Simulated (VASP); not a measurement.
# Al15N15O (a cell with a defect) in VASP: notebook

Aim: see how the results for Al15N15O (a cell with a defect) move with the level of theory and the settings. Levels: PBE, r2SCAN. Tasks: single point.

Everything below comes from runs of VASP 6.6.1. Logs are shortened: lines on timing, memory, paths and dates and some standing lists are left out, and cuts for length are marked.

## Step 1: The cell of the first run

The cell holds a defect, 31 atoms: a = 6.260 Å, b = 6.260 Å, c = 10.035 Å, α = 90.00°, β = 90.00°, γ = 120.00°.

## Step 2: Single point, PBE, collinear spin

Contents of INCAR:

```
SYSTEM = Al15N15O
PREC = Accurate
ENCUT = 520
EDIFF = 1E-7
ISMEAR = 0
SIGMA = 0.01
LREAL = Auto
LASPH = .True.
NELM = 150
ALGO = Normal
ISIF = 2
LWAVE = .False.
LCHARG = .True.
ISPIN = 2
MAGMOM = 0 0 0 0 0 0 0 0 0 0 0 0 0 0 0 0 0.01 0.01 0.18 0.26 0 0.01 0 0.25 0 0.01 0 0.01 0 0 0
LORBIT = 11
NUPDOWN = 1.0
GGA = PE
LELF = .True.
LVHAR = .True.
NBANDS = 88
NELECT = 127.0
```

Contents of KPOINTS:

```
Automatic mesh
0
Gamma
  1 1 1
  0.25 0.25 0.25
```

Contents of POSCAR:

```
Al15N15O
1.0
    6.2595139128      0.0000000578      0.0000000000
   -3.1297570064      5.4208980350      0.0000000000
    0.0000000000      0.0000000000     10.0348065929
Al O N
15 1 15
Direct
    0.3329489044      0.1674328947      0.2522640483
    0.3287629858      0.1712145452      0.7486265158
    0.1646386221      0.3352905058      0.9978082653
    0.3360141811      0.6666932493      0.2544204824
    0.1691601722      0.8324239610      0.4994491612
    0.3300127074      0.6653614644      0.7467072544
    0.1664139120      0.8351848322      1.0012378065
    0.8330986460      0.1641516219      0.2543819947
    0.6673700406      0.3304449817      0.4994394814
    0.8347143191      0.1700032324      0.7467638751
    0.6647801999      0.3337025371      1.0012861452
    0.8333313203      0.6669881095      0.2503624953
    0.6679116415      0.8318309061      0.5033739751
    0.8324524514      0.6676022840      0.7496320982
    0.6652682571      0.8347849115      0.9990941696
    0.3435809465      0.1566612426      0.4340190909
    0.1680885356      0.3320920350      0.1908152007
    0.3314353459      0.1682107384      0.9413034946
    0.1651022040      0.3350721551      0.7041628206
    0.3536830411      0.7002324325      0.4373866097
    0.1680071529      0.8333513313      0.1908838099
    0.3313139494      0.6719635383      0.9406679992
    0.1672761432      0.8371670773      0.6887553361
    0.7987248822      0.1454107298      0.4371142566
    0.6673001041      0.3328005908      0.1908190491
    0.8279327046      0.1687319961      0.9407675449
    0.6631253365      0.3328582824      0.6887963275
    0.8338895937      0.6660061551      0.4399942314
    0.6692348870      0.8308488427      0.1873099690
    0.8318244939      0.6682199118      0.9398842040
    0.6673576731      0.8325804392      0.6936233211
```

Potentials or basis: VASP PAW PBE potentials, release 64 (Al, O, N).

Started as:

```console
$ cat potpaw_PBE.64/Al/POTCAR potpaw_PBE.64/O/POTCAR potpaw_PBE.64/N/POTCAR > POTCAR
$ mpirun -np 1 vasp_std > vasp.out
```

OUTCAR:

```text
SYSTEM = Al15N15O
   PREC = Accurate
   ENCUT = 520
   EDIFF = 1E-7
   ISMEAR = 0
   LREAL = Auto
   LASPH = .True.
   NELM = 150
   ISIF = 2
   ISPIN = 2
   LORBIT = 11
   NUPDOWN = 1.0
   GGA = PE
   NELECT = 127.0

 ion  position               nearest neighbor table
   1  0.333  0.167  0.252-  16 1.83  17 1.89  21 1.91  25 1.91   9 3.07   5 3.07  11 3.09   7 3.10
                             4 3.12   8 3.12  12 3.13  12 3.13   3 3.14   8 3.14   4 3.14
   2  0.329  0.171  0.749-  19 1.83  23 1.91  27 1.91  18 1.93   3 3.07  10 3.09   6 3.09   9 3.10
                             5 3.10   7 3.12  11 3.12  14 3.13  14 3.13   6 3.17  10 3.17
   3  0.165  0.335  0.998-  18 1.90  26 1.91  22 1.91  17 1.94   2 3.07  10 3.09   6 3.09   7 3.12
                            11 3.12  15 3.13  15 3.13  11 3.14   7 3.14   1 3.14   4 3.14   8 3.14
   4  0.336  0.667  0.254-  20 1.85  17 1.92  21 1.92  29 1.93   5 3.05  13 3.08  12 3.11   8 3.11
                             1 3.12  15 3.12   7 3.13   3 3.14   1 3.14   8 3.15  12 3.15
   5  0.169  0.832  0.499-  20 1.83  16 1.88  23 1.90  28 1.91   4 3.05   6 3.05   1 3.07  12 3.09
                             2 3.10  14 3.10   9 3.12  13 3.12  13 3.14   9 3.14
   6  0.330  0.665  0.747-  19 1.84  23 1.90  31 1.90  22 1.95   5 3.05  13 3.05   2 3.09   3 3.09
                            10 3.10  15 3.12  14 3.12   7 3.13  14 3.14  10 3.16   2 3.17
   7  0.166  0.835  0.001-  22 1.88  18 1.90  21 1.90  30 1.92  12 3.08   1 3.10  14 3.11  11 3.12
                             2 3.12   3 3.12  15 3.12   6 3.13   4 3.13  15 3.14   3 3.14  11 3.14
   8  0.833  0.164  0.254-  24 1.84  25 1.92  17 1.92  29 1.93   9 3.05  13 3.08   4 3.11  12 3.11
                             1 3.12  15 3.12  11 3.13   3 3.14   1 3.14   4 3.15  12 3.15
   9  0.667  0.330  0.499-  24 1.83  16 1.88  27 1.90  28 1.91   8 3.05  10 3.05   1 3.07  12 3.09
[... 15 lines left out ...]
  18  0.331  0.168  0.941-   3 1.90   7 1.90  11 1.90   2 1.93
  19  0.165  0.335  0.704-   2 1.83   6 1.84  10 1.84
  20  0.354  0.700  0.437-   5 1.83  13 1.83   4 1.85
  21  0.168  0.833  0.191-   7 1.90  12 1.91   1 1.91   4 1.92
  22  0.331  0.672  0.941-   7 1.88  15 1.90   3 1.91   6 1.95
  23  0.167  0.837  0.689-   5 1.90   6 1.90   2 1.91  14 1.92
  24  0.799  0.145  0.437-  13 1.83   9 1.83   8 1.84
  25  0.667  0.333  0.191-  11 1.90  12 1.91   1 1.91   8 1.92
  26  0.828  0.169  0.941-  11 1.88  15 1.90   3 1.91  10 1.95
  27  0.663  0.333  0.689-   9 1.90  10 1.90   2 1.91  14 1.91
  28  0.834  0.666  0.440-  12 1.90  13 1.91   5 1.91   9 1.91
  29  0.669  0.831  0.187-  12 1.89  15 1.89   4 1.93   8 1.93
  30  0.832  0.668  0.940-  15 1.90  14 1.91  11 1.92   7 1.92
  31  0.667  0.833  0.694-  14 1.88   6 1.90  10 1.91  13 1.91

  LATTYP: Found a hexagonal cell.
 ALAT       =     6.2595139128
 C/A-ratio  =     1.6031287306

  Lattice vectors:

 A1 = (   6.2595139128,   0.0000000578,   0.0000000000)
 A2 = (  -3.1297570064,   5.4208980350,   0.0000000000)
 A3 = (   0.0000000000,   0.0000000000,  10.0348065929)

Analysis of symmetry for initial positions (statically):
=====================================================================
 Subroutine PRICEL returns:
 Original cell was already a primitive cell.

 Routine SETGRP: Setting up the symmetry group for a
 hexagonal supercell.

 Subroutine GETGRP returns: Found  1 space group operations
 (whereof  1 operations were pure point group operations)
 out of a pool of 24 trial point group operations.

The static configuration has the point symmetry C_1 .

Analysis of symmetry for dynamics (positions and initial velocities):
=====================================================================
 Subroutine PRICEL returns:
 Original cell was already a primitive cell.

 Routine SETGRP: Setting up the symmetry group for a
 hexagonal supercell.

 Subroutine GETGRP returns: Found  1 space group operations
 (whereof  1 operations were pure point group operations)
 out of a pool of 24 trial point group operations.

[... 47 lines left out ...]
  ---------------------------------------------------
  free energy    TOTEN  =      -223.56025428 eV

  energy without entropy =     -223.56025428  energy(sigma->0) =     -223.56025428

 E-fermi :   6.2941     XC(G=0): -10.6574

 val. band max:        6.1824262695   @ k =  -0.2500   0.5000   0.2500
 cond. band min:       6.6362249452   @ k =  -0.2500  -0.2500   0.2500
 fundamental gap:      0.4537986757
 Fermi energy:         6.0965933806

 spin component 1

 k-point     1 :       0.2500    0.2500    0.2500
  band No.  band energies     occupation
      1     -12.4317      1.00000
      2      -9.1359      1.00000
      3      -8.7161      1.00000
      4      -8.5397      1.00000
      5      -8.4392      1.00000
      6      -8.2047      1.00000
[... 457 lines left out ...]
     74      12.3447      0.00000
     75      12.4745      0.00000
 Fermi energy:         6.2941311749

 spin component 2

 k-point     1 :       0.2500    0.2500    0.2500
  band No.  band energies     occupation
      1     -12.4273      1.00000
      2      -9.1203      1.00000
      3      -8.6915      1.00000
      4      -8.5238      1.00000
      5      -8.4158      1.00000
      6      -8.1916      1.00000
[... 457 lines left out ...]
     74      12.3630      0.00000
     75      12.5128      0.00000
 [bands above 75 left out]

------------------------ aborting loop because EDIFF is reached ----------------------------------------

  FORCE on cell =-STRESS in cart. coord.  units (eV):
  Direction    XX          YY          ZZ          XY          YZ          ZX
  --------------------------------------------------------------------------------------
  -------------------------------------------------------------------------------------
  Total        7.8544365      4.7487324     14.1287114     -2.8054040      0.3912642     -0.6168083
  in kB       36.9576849     22.3443345     66.4801943    -13.2003404      1.8410256     -2.9022841
  external PRESSURE =      41.9274046 kB  Pullay stress =       0.0000000 kB

 VOLUME and BASIS-vectors are now :
 -----------------------------------------------------------------------------
  energy-cutoff  :      520.00
  volume of cell :      340.50
      direct lattice vectors                 reciprocal lattice vectors
     6.259513913  0.000000058  0.000000000     0.159756813  0.092235641  0.000000000
    -3.129757006  5.420898035  0.000000000    -0.000000002  0.184471279  0.000000000
     0.000000000  0.000000000 10.034806593     0.000000000  0.000000000  0.099653141

 POSITION                                       TOTAL-FORCE (eV/Angst)
 -----------------------------------------------------------------------------------
      1.56007      0.90764      2.53142         0.090926     -0.049813     -0.044157
      1.52204      0.92814      7.51232        -0.017443      0.022045      0.028928
     -0.01882      1.81758     10.01281        -0.115135      0.069191     -0.120139
      0.01670      3.61408      2.55306         0.088667     -0.049363     -0.144900
     -1.54642      4.51249      5.01188        -0.191452      0.160060      0.092152
     -0.01670      3.60686      7.49306         0.099139     -0.243157      0.040748
[... 23 lines left out ...]
      3.11545      3.62235      9.43156         0.178195     -0.102970      0.016467
      1.57156      4.51333      6.96038        -0.174978      0.110806     -0.168197
 -----------------------------------------------------------------------------------
    total drift:                               -0.006818      0.007857      0.006336

  FREE ENERGIE OF THE ION-ELECTRON SYSTEM (eV)
  ---------------------------------------------------
  free  energy   TOTEN  =      -223.5602542775 eV

  energy  without entropy=     -223.5602542775  energy(sigma->0) =     -223.56025428

 total charge

# of ion       s       p       d       tot
------------------------------------------
    1        0.371   0.425   0.000   0.796
    2        0.379   0.441   0.000   0.821
    3        0.374   0.425   0.000   0.798
    4        0.376   0.435   0.000   0.811
    5        0.372   0.429   0.000   0.801
    6        0.378   0.437   0.000   0.815
[... 23 lines left out ...]
   30        1.230   2.614   0.000   3.844
   31        1.230   2.627   0.000   3.857
--------------------------------------------------
tot         25.711  49.125   0.000  74.835

 magnetization (x)

# of ion       s       p       d       tot
------------------------------------------
    1       -0.000   0.000   0.000   0.000
    2       -0.000  -0.000   0.000  -0.001
    3        0.000   0.000   0.000   0.000
    4       -0.001  -0.001   0.000  -0.001
    5       -0.001  -0.001   0.000  -0.001
    6       -0.001  -0.001   0.000  -0.001
[... 23 lines left out ...]
   30       -0.000   0.000   0.000   0.000
   31       -0.000  -0.001   0.000  -0.001
--------------------------------------------------
tot          0.015   0.656   0.000   0.671
```

Run time: 7 min. Hardware: 1 thread of Intel Xeon 6975P-C (Granite Rapids), shared host; peak memory 0.7 GiB.

What came out:

```yaml
Free_energy: -223.5603 eV
Largest_force: 0.290 eV/Å
Net_moment: 1.00 μB per cell
Site_moments: Al +0.00, -0.00, -0.01 (each value once); O +0.00; N +0.01, +0.12, +0.26, +0.00, -0.00 (each value once) μB
Valence_electrons_inside_the_program's_atomic_spheres: Al 0.80, 0.82, 0.81, 0.84 (each value once); O 5.13; N 3.83, 3.85, 3.80, 3.84, 3.86 (each value once)
```

Forces on the atoms (eV/Å):
```
Al   0.091 -0.050 -0.044
Al  -0.017  0.022  0.029
Al  -0.115  0.069 -0.120
Al   0.089 -0.049 -0.145
Al  -0.191  0.160  0.092
Al   0.099 -0.243  0.041
Al  -0.089  0.088 -0.035
Al   0.119 -0.057 -0.165
Al  -0.227  0.113  0.101
Al   0.264  0.036  0.040
Al  -0.128  0.029 -0.055
Al   0.107 -0.043 -0.011
Al   0.138 -0.102  0.234
Al   0.151 -0.085  0.011
Al  -0.147  0.080 -0.032
O    0.176 -0.122  0.012
N   -0.201  0.105  0.073
N    0.236 -0.112  0.092
N   -0.188  0.096  0.028
N    0.012 -0.169 -0.122
N   -0.161  0.057  0.051
N    0.189 -0.063  0.048
N   -0.151  0.060  0.011
N    0.159  0.111 -0.101
N   -0.152  0.072  0.057
N    0.156 -0.135  0.036
N   -0.145  0.087  0.006
N    0.081 -0.056 -0.036
N   -0.158  0.093  0.057
N    0.178 -0.103  0.016
N   -0.175  0.111 -0.168
```

Caveat: the k points lie up to 1.16 Å⁻¹ apart; the cell carries a net charge on a neutralising background, which shifts energy and pressure; the cell is charged against a uniform background, so pressure and absolute levels hang on convention; the total moment is fixed, so each spin has its own Fermi level.

[end of part 1 of 2]
